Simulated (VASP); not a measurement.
# Mg7CuSe8 (a cell with a defect) in VASP: single point with PBE+U

Aim: the single point of Mg7CuSe8 (a cell with a defect) with PBE+U.

Program: VASP 6.6.1. These are calculated values, not measurements. Logs are shortened: lines on timing, memory, paths and dates and some standing lists are left out, and cuts for length are marked.

### Step 1. The cell of the first run

The cell holds a defect, 16 atoms: a = 7.709 Å, b = 7.709 Å, c = 7.709 Å, α = 60.00°, β = 60.00°, γ = 60.00°.

### Step 2. Single point, PBE+U, collinear spin

The input, INCAR:

```
SYSTEM = Mg7CuSe8
  PREC = Accurate
  ENCUT = 520
  EDIFF = 1E-6
  ISMEAR = -1
  SIGMA = 0.01
  LREAL = Auto
  LASPH = .True.
  NELM = 150
  ALGO = Normal
  ISIF = 2
  LWAVE = .False.
  LCHARG = .True.
  ISPIN = 2
  MAGMOM = 0.05 0 0.1 0.1 0.1 0.1 0 0.05 0 0 0 0 0 0 0 0.17
  LORBIT = 11
  NUPDOWN = 1.0
  LMAXMIX = 4
  LDAU = .True.
  LDAUTYPE = 2
  LDAUL = -1 -1 2
  LDAUU = 0 0 6
  LDAUJ = 0 0 0
  LDAUPRINT = 1
  GGA = PE
  LELF = .True.
  LVHAR = .True.
  NBANDS = 54
```

The input, KPOINTS:

```
Automatic mesh
0
Gamma
  2 2 2
  0 0 0
```

The input, POSCAR:

```
Mg7CuSe8
1.0
    5.4510000000      5.4510000000      0.0000000000
    0.0000000000      5.4510000000      5.4510000000
    5.4510000000      0.0000000000      5.4510000000
Se Mg Cu
8 7 1
Direct
    0.2651831147      0.2352213730      0.2352182940
    0.7507274467      0.2499919236      0.2499889370
    0.2368920793      0.2633651300      0.7367314871
    0.7638378170      0.2634521918      0.7364126418
    0.2368926106      0.7367350437      0.2633625941
    0.7638368955      0.7364155864      0.2634500653
    0.2503919532      0.7499968770      0.7499912734
    0.7356177468      0.7647873711      0.7647842681
    0.0002319829     -0.0000059157     -0.0000087507
    0.4995482958      0.0000120541      0.0000153335
    0.0004417781     -0.0000567703      0.5000747674
    0.5004669885      0.0000463917      0.4998689011
    0.0004426129      0.5000779538     -0.0000604364
    0.5004664806      0.4998720738      0.0000428917
    0.5003651043      0.4999931915      0.4999914115
    0.0003127629      0.5000589145      0.5000559811
```

Potentials or basis: VASP PAW PBE potentials, release 64 (Se, Mg, Cu).

Run with:

```
$ cat potpaw_PBE.64/Se/POTCAR potpaw_PBE.64/Mg/POTCAR potpaw_PBE.64/Cu/POTCAR > POTCAR
$ mpirun -np 1 vasp_std > vasp.out
```

OUTCAR:

```text
SYSTEM = Mg7CuSe8
   PREC = Accurate
   ENCUT = 520
   EDIFF = 1E-6
   ISMEAR = -1
   LREAL = Auto
   LASPH = .True.
   NELM = 150
   ISIF = 2
   ISPIN = 2
   LORBIT = 11
   NUPDOWN = 1.0
   GGA = PE

 ion  position               nearest neighbor table
   1  0.265  0.235  0.235-  10 2.56  14 2.73  12 2.73  13 2.73  11 2.73
   2  0.751  0.250  0.250-  11 2.72  13 2.72   9 2.73  15 2.73  12 2.73  14 2.73
   3  0.237  0.263  0.737-  16 2.58  13 2.73   9 2.73  15 2.73  12 2.73  10 2.87
   4  0.764  0.263  0.736-  16 2.58  11 2.73  15 2.73   9 2.73  14 2.73  10 2.88
   5  0.237  0.737  0.263-  16 2.58  11 2.73   9 2.73  15 2.73  14 2.73  10 2.87
   6  0.764  0.736  0.263-  16 2.58  13 2.73  15 2.73   9 2.73  12 2.73  10 2.88
   7  0.250  0.750  0.750-  11 2.72  13 2.72   9 2.73  15 2.73  12 2.73  14 2.73
   8  0.736  0.765  0.765-  10 2.56  11 2.73  13 2.73  12 2.73  14 2.73
   9  0.000  1.000  1.000-   2 2.73   7 2.73   4 2.73   6 2.73   3 2.73   5 2.73
  10  0.500  0.000  0.000-   1 2.56   8 2.56   5 2.87   3 2.87   6 2.88   4 2.88
  11  0.000  1.000  0.500-   2 2.72   7 2.72   4 2.73   5 2.73   8 2.73   1 2.73
  12  0.500  0.000  0.500-   7 2.73   2 2.73   6 2.73   1 2.73   3 2.73   8 2.73
  13  0.000  0.500  1.000-   2 2.72   7 2.72   6 2.73   3 2.73   8 2.73   1 2.73
  14  0.500  0.500  0.000-   7 2.73   2 2.73   4 2.73   1 2.73   5 2.73   8 2.73
  15  0.500  0.500  0.500-   7 2.73   2 2.73   4 2.73   6 2.73   3 2.73   5 2.73
  16  0.000  0.500  0.500-   4 2.58   6 2.58   3 2.58   5 2.58

  LATTYP: Found a face centered cubic cell.
 ALAT       =    10.9020000000

  Lattice vectors:

 A1 = (   5.4510000000,   5.4510000000,   0.0000000000)
 A2 = (   0.0000000000,   5.4510000000,   5.4510000000)
 A3 = (   5.4510000000,   0.0000000000,   5.4510000000)

Analysis of symmetry for initial positions (statically):
=====================================================================
 Subroutine PRICEL returns:
 Original cell was already a primitive cell.

 Routine SETGRP: Setting up the symmetry group for a
 face centered cubic supercell.

 Subroutine GETGRP returns: Found  2 space group operations
 (whereof  2 operations were pure point group operations)
 out of a pool of 48 trial point group operations.

The static configuration has the point symmetry C_1h.

Analysis of symmetry for dynamics (positions and initial velocities):
=====================================================================
 Subroutine PRICEL returns:
 Original cell was already a primitive cell.

 Routine SETGRP: Setting up the symmetry group for a
 face centered cubic supercell.

 Subroutine GETGRP returns: Found  2 space group operations
 (whereof  2 operations were pure point group operations)
 out of a pool of 48 trial point group operations.

The dynamic configuration has the point symmetry C_1h.

Analysis of structural, dynamic, and magnetic symmetry:
=====================================================================
 Subroutine PRICEL returns:
 Original cell was already a primitive cell.

 Routine SETGRP: Setting up the symmetry group for a
 face centered cubic supercell.

 Subroutine GETGRP returns: Found  2 space group operations
 (whereof  2 operations were pure point group operations)
 out of a pool of 48 trial point group operations.

The overall configuration has the point symmetry C_1h.

 Subroutine INISYM returns: Found  2 space group operations
 (whereof  2 operations are pure point group operations),
 and found     1 'primitive' translations

----------------------------------------------------------------------------------------

                                     Primitive cell

  volume of cell :     323.9355

  direct lattice vectors                    reciprocal lattice vectors
     5.451000000  5.451000000  0.000000000     0.091726289  0.091726289 -0.091726289
     0.000000000  5.451000000  5.451000000    -0.091726289  0.091726289  0.091726289
     5.451000000  0.000000000  5.451000000     0.091726289 -0.091726289  0.091726289

  length of vectors
     7.708878128  7.708878128  7.708878128     0.158874593  0.158874593  0.158874593

  position of ions in fractional coordinates (direct lattice)
     0.265183115  0.235221373  0.235218294
     0.750727447  0.249991924  0.249988937
[... 126 lines left out ...]
   NGX = 29   NGY = 29   NGZ = 29

atom =  16  type =  3  l = 2

 onsite density matrix

spin component  1

  0.9596 -0.0000 -0.0000 -0.0000  0.0000
 -0.0000  0.9600 -0.0000 -0.0000 -0.0000
 -0.0000 -0.0000  0.9697 -0.0000  0.0000
 -0.0000 -0.0000 -0.0000  0.9600  0.0000
  0.0000 -0.0000  0.0000  0.0000  0.9796

spin component  2

  0.9587 -0.0000 -0.0000 -0.0000  0.0000
 -0.0000  0.9585  0.0000 -0.0000  0.0001
 -0.0000  0.0000  0.9544  0.0000  0.0000
 -0.0000 -0.0000  0.0000  0.9585 -0.0001
  0.0000  0.0001  0.0000 -0.0001  0.7279

 occupancies and eigenvectors

  o =  0.7279  v =  0.0000  0.0000  0.0000  0.0000  0.0000  0.0000 -0.0002 -0.0000  0.0002  1.0000      0.0000  0.0000  0.0000  0.0000  0.0000  0.0000  0.0000  0.0000  0.0000  0.0000
  o =  0.9544  v =  0.0000  0.0000  0.0000  0.0000  0.0000 -0.0000  0.0009 -1.0000  0.0009 -0.0000      0.0000  0.0000  0.0000  0.0000  0.0000  0.0000  0.0000  0.0000  0.0000  0.0000
  o =  0.9585  v =  0.0000  0.0000  0.0000  0.0000  0.0000 -0.0077 -0.7071 -0.0012 -0.7071  0.0000      0.0000  0.0000  0.0000  0.0000  0.0000  0.0000  0.0000  0.0000  0.0000  0.0000
  o =  0.9585  v =  0.0000  0.0000  0.0000  0.0000  0.0000  0.0000  0.7071  0.0000 -0.7071  0.0003      0.0000  0.0000  0.0000  0.0000  0.0000  0.0000  0.0000  0.0000  0.0000  0.0000
  o =  0.9587  v =  0.0000  0.0000  0.0000  0.0000  0.0000 -1.0000  0.0055  0.0000  0.0055  0.0000      0.0000  0.0000  0.0000  0.0000  0.0000  0.0000  0.0000  0.0000  0.0000  0.0000
  o =  0.9596  v =  1.0000  0.0019  0.0000  0.0019 -0.0000  0.0000  0.0000  0.0000  0.0000  0.0000      0.0000  0.0000  0.0000  0.0000  0.0000  0.0000  0.0000  0.0000  0.0000  0.0000
  o =  0.9600  v =  0.0027 -0.7071 -0.0002 -0.7071  0.0000  0.0000  0.0000  0.0000  0.0000  0.0000      0.0000  0.0000  0.0000  0.0000  0.0000  0.0000  0.0000  0.0000  0.0000  0.0000
  o =  0.9600  v =  0.0000 -0.7071 -0.0000  0.7071 -0.0003  0.0000  0.0000  0.0000  0.0000  0.0000      0.0000  0.0000  0.0000  0.0000  0.0000  0.0000  0.0000  0.0000  0.0000  0.0000
  o =  0.9697  v =  0.0000  0.0002 -1.0000  0.0002 -0.0000  0.0000  0.0000  0.0000  0.0000  0.0000      0.0000  0.0000  0.0000  0.0000  0.0000  0.0000  0.0000  0.0000  0.0000  0.0000
  o =  0.9796  v =  0.0000 -0.0002 -0.0000  0.0002  1.0000  0.0000  0.0000  0.0000  0.0000  0.0000      0.0000  0.0000  0.0000  0.0000  0.0000  0.0000  0.0000  0.0000  0.0000  0.0000

 number of electron      72.9999998 magnetization       1.0000583

 Free energy of the ion-electron system (eV)
  ---------------------------------------------------
  ext. energy  EPLUGINS =         0.00000000
  ---------------------------------------------------
  free energy    TOTEN  =       -56.86334509 eV

  energy without entropy =      -56.86334509  energy(sigma->0) =      -56.86334509

 E-fermi :   3.4753     XC(G=0):  -9.5486

 val. band max:        3.3620176770   @ k =   0.0000   0.0000   0.0000
 cond. band min:       3.6448200895   @ k =   0.5000   0.5000   0.0000
 fundamental gap:      0.2828024124
 Fermi energy:         3.6140611390

 spin component 1

 k-point     1 :       0.0000    0.0000    0.0000
  band No.  band energies     occupation
      1      -9.7373      1.00000
      2      -8.6694      1.00000
      3      -8.6694      1.00000
      4      -8.5716      1.00000
      5      -8.5375      1.00000
      6      -8.3774      1.00000
[... 295 lines left out ...]
     47       8.5125      0.00000
     48       9.9750      0.00000
 Fermi energy:         3.4752950720

 spin component 2

 k-point     1 :       0.0000    0.0000    0.0000
  band No.  band energies     occupation
      1      -9.6715      1.00000
      2      -8.5653      1.00000
      3      -8.5575      1.00000
      4      -8.5575      1.00000
      5      -8.4863      1.00000
      6      -8.2679      1.00000
[... 295 lines left out ...]
     47       8.5699      0.00000
     48       9.9854      0.00000
 [bands above 48 left out]

------------------------ aborting loop because EDIFF is reached ----------------------------------------

  FORCE on cell =-STRESS in cart. coord.  units (eV):
  Direction    XX          YY          ZZ          XY          YZ          ZX
  --------------------------------------------------------------------------------------
  -------------------------------------------------------------------------------------
  Total        1.6636789      1.6636789      5.3344958     -0.0006306     -0.0010383     -0.0010383
  in kB        8.2285166      8.2285166     26.3842903     -0.0031188     -0.0051356     -0.0051355
  external PRESSURE =      14.2804411 kB  Pullay stress =       0.0000000 kB

 VOLUME and BASIS-vectors are now :
 -----------------------------------------------------------------------------
  energy-cutoff  :      520.00
  volume of cell :      323.94
      direct lattice vectors                 reciprocal lattice vectors
     5.451000000  5.451000000  0.000000000     0.091726289  0.091726289 -0.091726289
     0.000000000  5.451000000  5.451000000    -0.091726289  0.091726289  0.091726289
     5.451000000  0.000000000  5.451000000     0.091726289 -0.091726289  0.091726289

 POSITION                                       TOTAL-FORCE (eV/Angst)
 -----------------------------------------------------------------------------------
      2.72769      2.72770      2.56437         0.005295      0.005295     -0.003632
      5.45491      5.45492      2.72540        -0.009796     -0.009796     -0.000861
      5.30722      2.72690      5.45153        -0.085879      0.000953     -0.004978
      8.17787      5.59976      5.45026         0.002754      0.087863      0.005859
      2.72689      5.30724      5.45153         0.000953     -0.085879     -0.004978
      5.59974      8.17788      5.45027         0.087863      0.002754      0.005859
[... 8 lines left out ...]
      5.45294      5.45295      5.45092        -0.000886     -0.000886     -0.000137
      2.72751      2.72753      5.45163        -0.002964     -0.002964     -0.000633
 -----------------------------------------------------------------------------------
    total drift:                                0.027807     -0.027690      0.000489

  FREE ENERGIE OF THE ION-ELECTRON SYSTEM (eV)
  ---------------------------------------------------
  free  energy   TOTEN  =       -56.8633450942 eV

  energy  without entropy=      -56.8633450903  energy(sigma->0) =      -56.86334509

 total charge

# of ion       s       p       d       tot
------------------------------------------
    1        1.435   2.494   0.013   3.942
    2        1.430   2.521   0.011   3.962
    3        1.437   2.466   0.015   3.918
    4        1.437   2.465   0.015   3.917
    5        1.437   2.466   0.015   3.918
    6        1.437   2.465   0.015   3.917
[... 8 lines left out ...]
   15        0.140   0.121   0.034   0.295
   16        0.291   0.234   9.365   9.890
--------------------------------------------------
tot         12.765  20.973   9.708  43.446

 magnetization (x)

# of ion       s       p       d       tot
------------------------------------------
    1        0.001   0.044   0.000   0.045
    2       -0.000   0.006  -0.000   0.006
    3        0.004   0.089   0.000   0.094
    4        0.004   0.091   0.000   0.095
    5        0.004   0.089   0.000   0.094
    6        0.004   0.091   0.000   0.095
[... 8 lines left out ...]
   15       -0.001  -0.000   0.000  -0.001
   16       -0.005  -0.003   0.272   0.263
--------------------------------------------------
tot          0.009   0.459   0.277   0.745
```

It took 5 min on 1 thread of AMD EPYC 9R45 (Zen 5), shared host; peak memory 0.68 GiB.

What came out:

```yaml
Free_energy: -56.8633 eV
Pressure: 1.4 GPa
Largest_force: 0.088 eV/Å
Net_moment: 1.00 μB per cell
Site_moments: Se +0.04, +0.01, +0.09, +0.10 (each value once); Mg -0.00, +0.01 (each value once); Cu +0.26 μB
Valence_electrons_inside_the_program's_atomic_spheres: Se 3.94, 3.96, 3.92 (each value once); Mg 0.29, 0.31 (each value once); Cu 9.89
```

Forces in eV/Å, atoms in the order of the input:
```
Se   0.005  0.005 -0.004
Se  -0.010 -0.010 -0.001
Se  -0.086  0.001 -0.005
Se   0.003  0.088  0.006
Se   0.001 -0.086 -0.005
Se   0.088  0.003  0.006
Se  -0.001 -0.001  0.000
Se  -0.001 -0.001  0.004
Mg  -0.001 -0.001  0.000
Mg   0.004  0.004 -0.001
Mg   0.000  0.000  0.001
Mg   0.001  0.000  0.000
Mg   0.000  0.000  0.001
Mg   0.000  0.001  0.000
Mg  -0.001 -0.001  0.000
Cu  -0.003 -0.003 -0.001
```

Stress tensor (GPa, compression positive):
```
0.82 0.00 0.00
0.00 0.82 0.00
0.00 0.00 2.64
```

Eigenvalues of the final occupation matrices:
| site | spin | trace | eigenvalues |
| --- | --- | --- | --- |
| site 16 d | 1 | 4.83 | 0.96 0.96 0.96 0.97 0.98 |
| site 16 d | 2 | 4.56 | 0.73 0.95 0.96 0.96 0.96 |

Caveat: the k points lie up to 0.50 Å⁻¹ apart; the total moment is fixed, so each spin has its own Fermi level and the state may be an excited one.
